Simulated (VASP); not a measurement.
# In2CuSe3I (P1) in VASP: notebook

In2CuSe3I is run at these levels: PBEsol; tasks: single point.

Everything below comes from runs of VASP 6.6.1. Logs are shortened: lines on timing, memory, paths and dates and some standing lists are left out, and cuts for length are marked.

### 1 The cell of the first run

The typed cell holds 28 atoms: a = 14.366 Å, b = 8.460 Å, c = 7.389 Å, α = 90.00°, β = 79.95°, γ = 90.00°.

### 2 Single point, PBEsol

INCAR reads:

```
PREC     = Accurate       # precision mode
ENCUT    = 520            # plane-wave cutoff, eV
EDIFF    = 1E-6           # SCF threshold, eV
ISMEAR   = -1             # smearing method
SIGMA    = 0.05           # smearing width, eV
LREAL    = Auto         
LASPH    = True           # aspherical terms in the spheres
NELM     = 60             # most SCF steps
ALGO     = Normal         # electronic algorithm
ISIF     = 2              # what is computed and relaxed
LWAVE    = False          # write WAVECAR
LCHARG   = False          # write CHGCAR
GGA      = PS             # functional
NBANDS   = 144            # bands
```

KPOINTS reads:

```
Automatic mesh
0
Gamma
  1 1 1
```

POSCAR reads:

```
In2CuSe3I
1.0
  -14.3659770000      0.0000000000      0.0000000000
    0.0000000000     -8.4601740000      0.0000000000
   -1.2900170000      0.0000000000      7.2757620000
In Cu Se I
8 4 12 4
Direct
    0.0217979722      0.4397309086      0.8666171323
    0.3627729064      0.1968635633      0.1205509471
    0.6822241004      0.1831286212      0.7371873901
    0.9137671080      0.0490888249      0.1653022735
    0.0641312165      0.9035866165      0.7676584253
    0.3176764485      0.9117070169     -0.4296319753
    0.5383571963      0.4500734855      1.0411280633
    0.7572983172      0.5068690077      0.2173380603
    0.7920735977      0.2292742442      0.9457153766
    0.4737857108     -0.1425857199     -0.0350341311
    0.5034929645      0.8662824193      0.2644396559
    0.3360416242      0.2498175569      0.5084690786
    0.5580667936      0.1515808067      0.0216472172
    0.7367585428      0.1933293571      0.2635187902
    0.2760957132      0.1407654263      0.8093035479
    0.0711633098      0.1590747424     -0.0021166168
    0.3283713409     -0.1112388469      0.2380781559
    0.8185550683     -0.0635211522      0.9093343075
    0.3583527932      0.5799644310      0.0641169956
    0.6193664561      0.6907777547      0.1216229998
    0.1761751340      0.6721611163      0.8089599412
   -0.0849676193      0.6514759626      0.0944505881
    0.2422055958      0.4086677177      0.3161043476
    0.7324768878      0.4775315496      0.7884809866
    0.9815869063      0.3926278585      0.5103382986
    0.5286666109     -0.1328814277      0.6319200656
    1.0117696885      0.8565899472      0.4056070003
    0.5102814211      0.2944029284      0.4558147999
```

Potentials or basis: VASP PAW PBE potentials, release 64 (In_d, Cu, Se, I).

Launch:

```console
> cat potpaw_PBE.64/In_d/POTCAR potpaw_PBE.64/Cu/POTCAR potpaw_PBE.64/Se/POTCAR potpaw_PBE.64/I/POTCAR > POTCAR
> mpirun -np 1 vasp_gam > vasp.out
```

OUTCAR:

```text
PREC = Accurate
   ENCUT = 520
   EDIFF = 1E-6
   ISMEAR = -1
   LREAL = Auto
   LASPH = True
   NELM = 60
   ISIF = 2
   GGA = PS

 ion  position               nearest neighbor table
   1  0.022  0.440  0.867-  16 2.71  22 2.74  25 2.82  21 2.94   5 4.02
   2  0.363  0.197  0.121-  23 2.72  17 2.76  13 2.80  15 2.84  12 2.86  19 3.27   7 3.28  10 3.39
                            28 3.63
   3  0.682  0.183  0.737-   9 2.42  13 2.52  24 2.64  18 3.27   7 3.58  28 3.62  26 3.64
   4  0.914  0.049  0.165-  16 2.56  18 2.69  14 2.80  27 2.94   9 3.00  22 3.40   5 3.55
   5  0.064  0.904  0.768-  21 2.59  16 2.76  27 2.93   4 3.55   6 3.68   1 4.02
   6  0.318  0.912  0.570-  17 2.44  15 2.62  12 2.90  26 3.17  21 3.18  11 3.21   5 3.68
   7  0.538  0.450  0.041-  20 2.47  13 2.54  19 2.79  24 3.08   2 3.28  28 3.29   3 3.58   8 3.64

   8  0.757  0.507  0.217-  22 2.60  14 2.68  20 2.71   9 3.07  24 3.26   7 3.64
   9  0.792  0.229  0.946-  14 2.36   3 2.42  18 2.51  24 2.62   4 3.00   8 3.07
  10  0.474  0.857  0.965-  11 2.33  26 2.45  17 2.65   2 3.39
  11  0.503  0.866  0.264-  10 2.33  20 2.34  17 2.56  26 2.80   6 3.21
  12  0.336  0.250  0.508-  15 2.42  28 2.49  23 2.51   2 2.86   6 2.90
  13  0.558  0.152  0.022-   3 2.52   7 2.54   2 2.80
  14  0.737  0.193  0.264-   9 2.36   8 2.68   4 2.80
  15  0.276  0.141  0.809-  12 2.42   6 2.62   2 2.84
  16  0.071  0.159  0.998-   4 2.56   1 2.71   5 2.76
  17  0.328  0.889  0.238-   6 2.44  11 2.56  10 2.65   2 2.76
  18  0.819  0.936  0.909-   9 2.51   4 2.69   3 3.27
  19  0.358  0.580  0.064-  23 2.70   7 2.79   2 3.27
  20  0.619  0.691  0.122-  11 2.34   7 2.47   8 2.71
  21  0.176  0.672  0.809-   5 2.59   1 2.94   6 3.18
  22  0.915  0.651  0.094-   8 2.60   1 2.74   4 3.40
  23  0.242  0.409  0.316-  12 2.51  19 2.70   2 2.72
  24  0.732  0.478  0.788-   9 2.62   3 2.64   7 3.08   8 3.26
  25  0.982  0.393  0.510-   1 2.82
  26  0.529  0.867  0.632-  10 2.45  11 2.80   6 3.17   3 3.64
  27  0.012  0.857  0.406-   5 2.93   4 2.94
  28  0.510  0.294  0.456-  12 2.49   7 3.29   3 3.62   2 3.63

  LATTYP: Found a simple monoclinic cell.
 ALAT       =     7.3892392397
 B/A-ratio  =     1.1449316669
 C/A-ratio  =     1.9441753791
 COS(beta)  =    -0.1745804890

  Lattice vectors:

 A1 = (  -1.2900170000,   0.0000000000,   7.2757620000)
 A2 = (   0.0000000000,  -8.4601740000,   0.0000000000)
 A3 = (  14.3659770000,   0.0000000000,   0.0000000000)

Analysis of symmetry for initial positions (statically):
=====================================================================
 Subroutine PRICEL returns:
 Original cell was already a primitive cell.

 Routine SETGRP: Setting up the symmetry group for a
 simple monoclinic supercell.

 Subroutine GETGRP returns: Found  1 space group operations
 (whereof  1 operations were pure point group operations)
 out of a pool of  4 trial point group operations.

The static configuration has the point symmetry C_1 .

Analysis of symmetry for dynamics (positions and initial velocities):
=====================================================================
 Subroutine PRICEL returns:
 Original cell was already a primitive cell.

 Routine SETGRP: Setting up the symmetry group for a
 simple monoclinic supercell.

 Subroutine GETGRP returns: Found  1 space group operations
 (whereof  1 operations were pure point group operations)
 out of a pool of  4 trial point group operations.

The dynamic configuration has the point symmetry C_1 .

 Subroutine INISYM returns: Found  1 space group operations
 (whereof  1 operations are pure point group operations),
 and found     1 'primitive' translations

----------------------------------------------------------------------------------------

                                     Primitive cell

  volume of cell :     884.2864

  direct lattice vectors                    reciprocal lattice vectors
   -14.365977000  0.000000000  0.000000000    -0.069608910  0.000000000 -0.012341893
     0.000000000 -8.460174000  0.000000000     0.000000000 -0.118200879  0.000000000
    -1.290017000  0.000000000  7.275762000     0.000000000  0.000000000  0.137442649

  length of vectors
    14.365977000  8.460174000  7.389239240     0.070694573  0.118200879  0.137442649

  position of ions in fractional coordinates (direct lattice)
     0.021797972  0.439730909  0.866617132
     0.362772906  0.196863563  0.120550947
     0.682224100  0.183128621  0.737187390
     0.913767108  0.049088825  0.165302273
     0.064131217  0.903586617  0.767658425
     0.317676449  0.911707017  0.570368025
[... 20 lines left out ...]
     0.011769689  0.856589947  0.405607000
     0.510281421  0.294402928  0.455814800

  ion indices of the primitive-cell ions
   primitive index   ion index
                 1           1
                 2           2
                 3           3
                 4           4
                 5           5
                 6           6
[... 20 lines left out ...]
                27          27
                28          28

----------------------------------------------------------------------------------------

 KPOINTS: Automatic mesh

Automatic generation of k-mesh.
 Grid dimensions read from file:
 generate k-points for:    1    1    1

 Generating k-lattice:

  Cartesian coordinates                     Fractional coordinates (reciprocal lattice)
    -0.069608910  0.000000000 -0.012341893     1.000000000  0.000000000  0.000000000
     0.000000000 -0.118200879  0.000000000     0.000000000  1.000000000  0.000000000
     0.000000000  0.000000000  0.137442649     0.000000000  0.000000000  1.000000000

  Length of vectors
     0.070694573  0.118200879  0.137442649

  Shift w.r.t. Gamma in fractional coordinates (k-lattice)
     0.000000000  0.000000000  0.000000000

 Subroutine IBZKPT returns following result:
 ===========================================

 Found      1 irreducible k-points:

 Following reciprocal coordinates:
            Coordinates               Weight
  0.000000  0.000000  0.000000      1.000000
   k-points           NKPTS =      1   k-points in BZ     NKDIM =      1   number of bands    NBANDS=    144
   number of dos      NEDOS =    301   number of ions     NIONS =     28
   total plane-waves  NPLWV = 387072
   dimension x,y,z NGX =   108 NGY =   64 NGZ =   56
   dimension x,y,z NGXF=   216 NGYF=  128 NGZF=  112
   ions per type =               8   4  12   4
   NGX,Y,Z   is equivalent  to a cutoff of  12.50, 12.58, 12.60 a.u.
   NGXF,Y,Z  is equivalent  to a cutoff of  25.00, 25.15, 25.20 a.u.
 SYSTEM =  unknown system
   PREC   = accura    normal or accurate (medium, high low for compatibility)
   ISTART =      0    job   : 0-new  1-cont  2-samecut
   ICHARG =      2    charge: 1-file 2-atom 10-const
   ISPIN  =      1    spin polarized calculation?
   LNONCOLLINEAR =      F non collinear calculations
   LSORBIT =      F    spin-orbit coupling
   LASPH  =      T    aspherical Exc in radial PAW
   ENCUT  =  520.0 eV  38.22 Ry    6.18 a.u.  26.71 15.73 13.74*2*pi/ulx,y,z
   NELM   =     60;   NELMIN=  2; NELMDL= -5     # of ELM steps
   EDIFF  = 0.1E-05   stopping-criterion for ELM
   LREAL  =      T    real-space projection
   EDIFFG = 0.1E-04   stopping-criterion for IOM
   NSW    =      0    number of steps for IOM
   IBRION =     -1    ionic relax: 0-MD 1-quasi-New 2-CG
   NFREE  =      0    steps in history (QN), initial steepest desc. (CG)
   ISIF   =      2    stress and relaxation
   ISYM   =      2    0-nonsym 1-usesym 2-fastsym
   POTIM  = 0.5000    time-step for ionic-motion
   TEBEG  =    0.0;   TEEND  =   0.0 temperature during run
   PSTRESS=    0.0 pullay stress
   NELECT =     248.0000    total number of electrons
   NUPDOWN=      -1.0000    fix difference up-down
   EMIN   =  10.00;   EMAX   =-10.00  energy-range for DOS
   EFERMI =   0.00;   METHOD = LEGACY
   ISMEAR =    -1;   SIGMA  =   0.05  broadening in eV -4-tet -1-fermi 0-gaus
   EFERMI_NEDOS =   21; number of points for ismear=-14 and -15
   IALGO  =     38    algorithm
   IMIX   =      4    mixing-type and parameters
     AMIX     =   0.40;   BMIX     =  1.00
     AMIX_MAG =   1.60;   BMIX_MAG =  1.00
  volume/ion in A,a.u.               =      31.58       213.12
  Fermi-wavevector in a.u.,A,eV,Ry     =   1.071588  2.025007 15.623574  1.148300
  Thomas-Fermi vector in A             =   2.207333
   LORBIT       =      0    0 simple, 1 ext, 2 COOP (PROOUT), +10 PAW based schemes
   GGA     = PS    functional components
   LHFCALC =     F    Hartree Fock is set to
   AEXX    =    0.0000 exact exchange contribution
   IVDW    =     0    specifies the selected vdW correction
   LEPSILON=     F    determine dielectric tensor
   LRPA    =     F    only Hartree local field effects (RPA)
 non-spin polarized calculation
  energy-cutoff  :      520.00
  volume of cell :      884.29
 maximum number of plane-waves:     11893
 NGX is ok and might be reduce to   108
   NGX = 53   NGY = 31   NGZ = 27

 number of electron     247.9999998 magnetization

 Free energy of the ion-electron system (eV)
  ---------------------------------------------------
  ext. energy  EPLUGINS =         0.00000000
  ---------------------------------------------------
  free energy    TOTEN  =       -96.06329277 eV

  energy without entropy =      -96.06177206  energy(sigma->0) =      -96.06253242

 E-fermi :   3.0498     XC(G=0):  -8.5725

 val. band max:        2.6930044588   @ k =   0.0000   0.0000   0.0000
 cond. band min:       3.4057485017   @ k =   0.0000   0.0000   0.0000
 fundamental gap:      0.7127440429
 Fermi energy:         3.0498313897

 k-point     1 :       0.0000    0.0000    0.0000
  band No.  band energies     occupation
      1     -12.3624      2.00000
      2     -12.3451      2.00000
      3     -12.1020      2.00000
      4     -12.0943      2.00000
      5     -12.0595      2.00000
      6     -11.9819      2.00000
[... 128 lines left out ...]
    135       5.3583      0.00000
    136       5.5360      0.00000
 [bands above 136 left out]

------------------------ aborting loop because EDIFF is reached ----------------------------------------

  FORCE on cell =-STRESS in cart. coord.  units (eV):
  Direction    XX          YY          ZZ          XY          YZ          ZX
  --------------------------------------------------------------------------------------
  -------------------------------------------------------------------------------------
  Total       -6.4755782      3.7524568    -13.8150646      2.2186148     -7.8625509      2.6881284
  in kB      -11.7326520      6.7988168    -25.0305593      4.0197547    -14.2456118      4.8704338
  external PRESSURE =      -9.9881315 kB  Pullay stress =       0.0000000 kB

 VOLUME and BASIS-vectors are now :
 -----------------------------------------------------------------------------
  energy-cutoff  :      520.00
  volume of cell :      884.29
      direct lattice vectors                 reciprocal lattice vectors
   -14.365977000  0.000000000  0.000000000    -0.069608910  0.000000000 -0.012341893
     0.000000000 -8.460174000  0.000000000     0.000000000 -0.118200879  0.000000000
    -1.290017000  0.000000000  7.275762000     0.000000000  0.000000000  0.137442649

 POSITION                                       TOTAL-FORCE (eV/Angst)
 -----------------------------------------------------------------------------------
     -1.43110     -3.72020      6.30530        -0.348758     -0.576657     -0.029515
     -5.36710     -1.66550      0.87710         0.810365      0.003500     -0.114322
    -10.75180     -1.54930      5.36360        -0.086713      0.405811     -1.956256
    -13.34040     -0.41530      1.20270         1.063558      0.000022      0.075017
     -1.91160     -7.64450      5.58530         0.554275     -0.012604      0.004730
     -5.29952     -7.71320      4.14986        -0.095585      0.196156      1.830969
[... 20 lines left out ...]
     -0.69232     -7.24690      2.95110        -0.273795     -0.270918      0.259461
     -7.91870     -2.49070      3.31640         0.420121     -0.810001      0.334842
 -----------------------------------------------------------------------------------
    total drift:                                0.000028     -0.038875      0.036800

  FREE ENERGIE OF THE ION-ELECTRON SYSTEM (eV)
  ---------------------------------------------------
  free  energy   TOTEN  =       -96.0632927713 eV

  energy  without entropy=      -96.0617720606  energy(sigma->0) =      -96.06253242
```

Wall time 5.6 min (1 thread of Intel Xeon Platinum 8488C (Sapphire Rapids), shared host); peak memory 0.78 GiB.

Results:

- Free energy: -96.0633 eV
- Pressure: -1.0 GPa
- Largest force: 2.000 eV/Å

Forces in eV/Å, atoms in the order of the input:
```
In  -0.349 -0.577 -0.030
In   0.810  0.004 -0.114
In  -0.087  0.406 -1.956
In   1.064  0.000  0.075
In   0.554 -0.013  0.005
In  -0.096  0.196  1.831
In   0.713 -0.345  0.065
In   0.052  0.090 -0.177
Cu  -0.600  0.020 -0.027
Cu   0.233  0.040  0.149
Cu   0.149  0.084  0.375
Cu   0.473 -0.530  0.073
Se   0.978  1.474  0.366
Se  -0.944 -0.079  0.772
Se  -0.362  0.067 -0.323
Se   0.250 -0.411  0.000
Se  -0.627 -0.351 -1.519
Se  -0.822 -0.582 -0.154
Se  -0.081  1.444  0.523
Se  -0.760 -1.314  0.275
Se   0.351 -0.175 -0.188
Se  -0.157  0.563 -0.469
Se  -1.305  0.057 -0.790
Se   0.183  0.479  0.535
I   -0.073  0.115  0.329
I    0.307  0.420 -0.220
I   -0.274 -0.271  0.259
I    0.420 -0.810  0.335
```

Caveat: the k points lie up to 0.86 Å⁻¹ apart; the atoms stand as in a frame of molecular dynamics; the PAW data sets were made with another functional, which shifts forces and pressure a little; spin-orbit coupling is left out, which moves the levels of the heavy elements.

(Continued in part 2 of 2.)
